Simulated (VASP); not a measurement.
# Bi (R-3m) in VASP: single point with PBE+D3(BJ)

Aim: the single point of Bi with PBE+D3(BJ).

All numbers are computed with VASP 6.6.1; they aren't measurements. Logs are shortened: lines on timing, memory, paths and dates and some standing lists are left out, and cuts for length are marked.

**1. The cell of the first run**

Symmetry: R-3m, No. 166, trigonal system. Conventional cell: a = 4.533 Å, b = 4.533 Å, c = 11.659 Å, α = 90.00°, β = 90.00°, γ = 120.00°. Bi (site symmetry 3m) has 6 Bi at 3.09 to 3.45 Å within 4.1 Å.

**2. Single point, PBE+D3(BJ)**

File INCAR:

```
PREC     = Accurate       # precision mode
ENCUT    = 520            # plane-wave cutoff, eV
EDIFF    = 1E-6           # SCF threshold, eV
ISMEAR   = 1              # smearing method
SIGMA    = 0.2            # smearing width, eV
LREAL    = False          # projectors in reciprocal space
LASPH    = True           # aspherical terms in the spheres
NELM     = 100            # most SCF steps
ALGO     = Fast           # electronic algorithm
ISIF     = 2              # what is computed and relaxed
LWAVE    = False          # write WAVECAR
LCHARG   = True           # write CHGCAR
GGA      = PE             # functional
IVDW     = 12             # dispersion correction
LELF     = True           # ELF
LVHAR    = True         
NBANDS   = 22             # bands
```

File KPOINTS:

```
Automatic mesh
0
Gamma
  15 15 15
```

File POSCAR:

```
Bi
1.0
    2.2663821205      1.3084963274      3.8862427816
   -2.2663821205      1.3084963274      3.8862427816
    0.0000000000     -2.6169926547      3.8862427816
Bi
2
Direct
    0.2371703849      0.2371703849      0.2371703849
    0.7628296151      0.7628296151      0.7628296151
```

Potentials or basis: VASP PAW PBE potentials, release 64 (Bi_d).

Started as:

```
$ cat potpaw_PBE.64/Bi_d/POTCAR > POTCAR
$ mpirun -np 1 vasp_std > vasp.out
```

OUTCAR:

```text
PREC = Accurate
   ENCUT = 520
   EDIFF = 1E-6
   ISMEAR = 1
   LREAL = False
   LASPH = True
   NELM = 100
   ISIF = 2
   GGA = PE
   IVDW = 12
 IVDW          = 12

 ion  position               nearest neighbor table
   1  0.237  0.237  0.237-   2 3.09   2 3.09   2 3.09   2 3.45   2 3.45   2 3.45
   2  0.763  0.763  0.763-   1 3.09   1 3.09   1 3.09   1 3.45   1 3.45   1 3.45

  LATTYP: Found a trigonal (rhomboedric) cell.
 ALAT       =     4.6852463663
 COS(alpha) =     0.5320155730

  Lattice vectors:

 A1 = (   2.2663821205,   1.3084963274,   3.8862427816)
 A2 = (  -2.2663821205,   1.3084963274,   3.8862427816)
 A3 = (   0.0000000000,  -2.6169926547,   3.8862427816)

Analysis of symmetry for initial positions (statically):
=====================================================================
 Subroutine PRICEL returns:
 Original cell was already a primitive cell.

 Routine SETGRP: Setting up the symmetry group for a
 trigonal (rhombohedral) supercell.

 Subroutine GETGRP returns: Found 12 space group operations
 (whereof 12 operations were pure point group operations)
 out of a pool of 12 trial point group operations.

The static configuration has the point symmetry D_3d.

Analysis of symmetry for dynamics (positions and initial velocities):
=====================================================================
 Subroutine PRICEL returns:
 Original cell was already a primitive cell.

 Routine SETGRP: Setting up the symmetry group for a
 trigonal (rhombohedral) supercell.

 Subroutine GETGRP returns: Found 12 space group operations
 (whereof 12 operations were pure point group operations)
 out of a pool of 12 trial point group operations.

The dynamic configuration has the point symmetry D_3d.

 Subroutine INISYM returns: Found 12 space group operations
 (whereof 12 operations are pure point group operations),
 and found     1 'primitive' translations

----------------------------------------------------------------------------------------

                                     Primitive cell

  volume of cell :      69.1491

  direct lattice vectors                    reciprocal lattice vectors
     2.266382120  1.308496327  3.886242782     0.220615930  0.127372667  0.085772648
    -2.266382120  1.308496327  3.886242782    -0.220615930  0.127372667  0.085772648
     0.000000000 -2.616992655  3.886242782     0.000000000 -0.254745334  0.085772648

  length of vectors
     4.685246366  4.685246366  4.685246366     0.268797567  0.268797567  0.268797567
[... 79 lines left out ...]
   ENCUT  =  520.0 eV  38.22 Ry    6.18 a.u.   8.71  8.71  8.71*2*pi/ulx,y,z
   NELM   =    100;   NELMIN=  2; NELMDL= -5     # of ELM steps
   EDIFF  = 0.1E-05   stopping-criterion for ELM
   LREAL  =      F    real-space projection
   EDIFFG = 0.1E-04   stopping-criterion for IOM
   NSW    =      0    number of steps for IOM
   IBRION =     -1    ionic relax: 0-MD 1-quasi-New 2-CG
   NFREE  =      0    steps in history (QN), initial steepest desc. (CG)
   ISIF   =      2    stress and relaxation
   ISYM   =      2    0-nonsym 1-usesym 2-fastsym
   POTIM  = 0.5000    time-step for ionic-motion
   TEBEG  =    0.0;   TEEND  =   0.0 temperature during run
   PSTRESS=    0.0 pullay stress
   NELECT =      30.0000    total number of electrons
   NUPDOWN=      -1.0000    fix difference up-down
   EMIN   =  10.00;   EMAX   =-10.00  energy-range for DOS
   EFERMI =   0.00;   METHOD = LEGACY
   ISMEAR =     1;   SIGMA  =   0.20  broadening in eV -4-tet -1-fermi 0-gaus
   EFERMI_NEDOS =   21; number of points for ismear=-14 and -15
   IALGO  =     68    algorithm
   IMIX   =      4    mixing-type and parameters
     AMIX     =   0.40;   BMIX     =  1.00
     AMIX_MAG =   1.60;   BMIX_MAG =  1.00
  volume/ion in A,a.u.               =      34.57       233.32
  Fermi-wavevector in a.u.,A,eV,Ry     =   1.239328  2.341991 20.897654  1.535934
  Thomas-Fermi vector in A             =   2.373816
   LORBIT       =      0    0 simple, 1 ext, 2 COOP (PROOUT), +10 PAW based schemes
   GGA     = PE    functional components
   LHFCALC =     F    Hartree Fock is set to
   AEXX    =    0.0000 exact exchange contribution
   IVDW    =    12    specifies the selected vdW correction
   LEPSILON=     F    determine dielectric tensor
   LRPA    =     F    only Hartree local field effects (RPA)
 non-spin polarized calculation
 RMM-DIIS sequential band-by-band and
 Methfessel and Paxton  Order N= 1 SIGMA  =   0.20
  energy-cutoff  :      520.00
  volume of cell :       69.15
 maximum number of plane-waves:      1887
   NGX = 17   NGY = 17   NGZ = 17

 number of electron      30.0000001 magnetization

 Free energy of the ion-electron system (eV)
  ---------------------------------------------------
  ext. energy  EPLUGINS =         0.00000000
  ---------------------------------------------------
  free energy    TOTEN  =        -7.74223125 eV

  energy without entropy =       -7.74476823  energy(sigma->0) =       -7.74307691

 E-fermi :   6.5386     XC(G=0):  -9.6240

 val. band max:        6.4983732004   @ k =   0.3333   0.3333   0.2667
 cond. band min:       6.5583824155   @ k =   0.4000   0.0667   0.0667
 fundamental gap:      0.0600092151
 Fermi energy:         6.5386009167

 k-point     1 :       0.0000    0.0000    0.0000
  band No.  band energies     occupation
      1     -16.4155      2.00000
      2     -16.4155      2.00000
      3     -16.2624      2.00000
      4     -16.2624      2.00000
      5     -16.2528      2.00000
      6     -16.0753      2.00000
[... 589 lines left out ...]
     21      13.2623      0.00000
     22      13.9344      0.00000

 [... further k-points ...]

------------------------ aborting loop because EDIFF is reached ----------------------------------------

 Edisp (eV)   -0.92368

 E8    (eV) :    -0.4589

  FORCE on cell =-STRESS in cart. coord.  units (eV):
  Direction    XX          YY          ZZ          XY          YZ          ZX
  --------------------------------------------------------------------------------------
  -------------------------------------------------------------------------------------
  Total      -0.01243    -0.01243    -0.01302     0.00000    -0.00000     0.00000
  in kB      -0.28793    -0.28793    -0.30174     0.00000    -0.00000     0.00000
  external pressure =       -0.29 kB  Pullay stress =        0.00 kB

 VOLUME and BASIS-vectors are now :
 -----------------------------------------------------------------------------
  energy-cutoff  :      520.00
  volume of cell :       69.15
      direct lattice vectors                 reciprocal lattice vectors
     2.266382120  1.308496327  3.886242782     0.220615930  0.127372667  0.085772648
    -2.266382120  1.308496327  3.886242782    -0.220615930  0.127372667  0.085772648
     0.000000000 -2.616992655  3.886242782     0.000000000 -0.254745334  0.085772648

 POSITION                                       TOTAL-FORCE (eV/Angst)
 -----------------------------------------------------------------------------------
      0.00000      0.00000      2.76511         0.000000      0.000000      0.006493
      0.00000      0.00000      8.89362         0.000000     -0.000000     -0.006493
 -----------------------------------------------------------------------------------
    total drift:                               -0.000000      0.000000      0.000000

  FREE ENERGIE OF THE ION-ELECTRON SYSTEM (eV)
  ---------------------------------------------------
  free  energy   TOTEN  =        -8.6659084392 eV

  energy  without entropy=       -8.6684454206  energy(sigma->0) =       -8.66675410
```

OSZICAR:

```text
N       E                     dE             d eps       ncg     rms          rms(c)
DAV:   1     0.308247742698E+03    0.30825E+03   -0.16280E+04 15156   0.165E+03
DAV:   2     0.185084010325E+02   -0.28974E+03   -0.28265E+03 15358   0.439E+02
DAV:   3    -0.683672360393E+01   -0.25345E+02   -0.25055E+02 18316   0.143E+02
DAV:   4    -0.770643164807E+01   -0.86971E+00   -0.86923E+00 18826   0.291E+01
DAV:   5    -0.774366050526E+01   -0.37229E-01   -0.37228E-01 21822   0.540E+00    0.101E+00
RMM:   6    -0.774136614237E+01    0.22944E-02   -0.13212E-02 18556   0.127E+00    0.615E-01
RMM:   7    -0.774171873698E+01   -0.35259E-03   -0.13699E-02 17645   0.124E+00    0.105E-01
RMM:   8    -0.774210997435E+01   -0.39124E-03   -0.39798E-03 21256   0.650E-01    0.257E-02
RMM:   9    -0.774223133399E+01   -0.12136E-03   -0.12598E-03 25542   0.282E-01    0.290E-02
RMM:  10    -0.774223360566E+01   -0.22717E-05   -0.10631E-04 25706   0.815E-02    0.155E-02
RMM:  11    -0.774223127434E+01    0.23313E-05   -0.19058E-05 20996   0.366E-02    0.361E-03
RMM:  12    -0.774223125038E+01    0.23962E-07   -0.61724E-06 18381   0.195E-02
   1 F= -.86659084E+01 E0= -.86667541E+01  d E =0.253698E-02
```

stdout:

```text
POSCAR found type information on POSCAR Bi
 POSCAR found :  1 types and       2 ions
 scaLAPACK will be used
 LDA part: xc-table for (Slater+PW92), standard interpolation
 POSCAR, INCAR and KPOINTS ok, starting setup
 FFT: planning ... GRIDC
 FFT: planning ... GRID_SOFT
 FFT: planning ... GRID
 WAVECAR not read
 entering main loop
```

It took 3.1 min on 1 thread of Intel Xeon 6975P-C (Granite Rapids), shared host; peak memory 0.52 GiB.

What came out:

* Free energy: -8.6659 eV
* Pressure: 0.0 GPa
* Largest force: 0.006 eV/Å
* Band gap on the k mesh: zero (band 15 reaches 6.50 eV, above the bottom of band 16 at 6.40 eV)
* Dispersion energy per atom: -0.462 eV

Forces in eV/Å, atoms in the order of the input:
```
Bi   0.000  0.000  0.006
Bi   0.000  0.000 -0.006
```

Levels at points of the mesh, in eV from the Fermi level:
| k point | band 13 | band 14 | band 15 | band 16 | band 17 | band 18 |
| --- | --- | --- | --- | --- | --- | --- |
| (0.00, 0.00, 0.00) | -1.52 | -1.25 | -1.25 | 2.74 | 3.04 | 3.04 |

Caveat: spin-orbit coupling is left out, which moves the levels of the heavy elements; pairwise dispersion overbinds metals, which lowers pressure and volume.
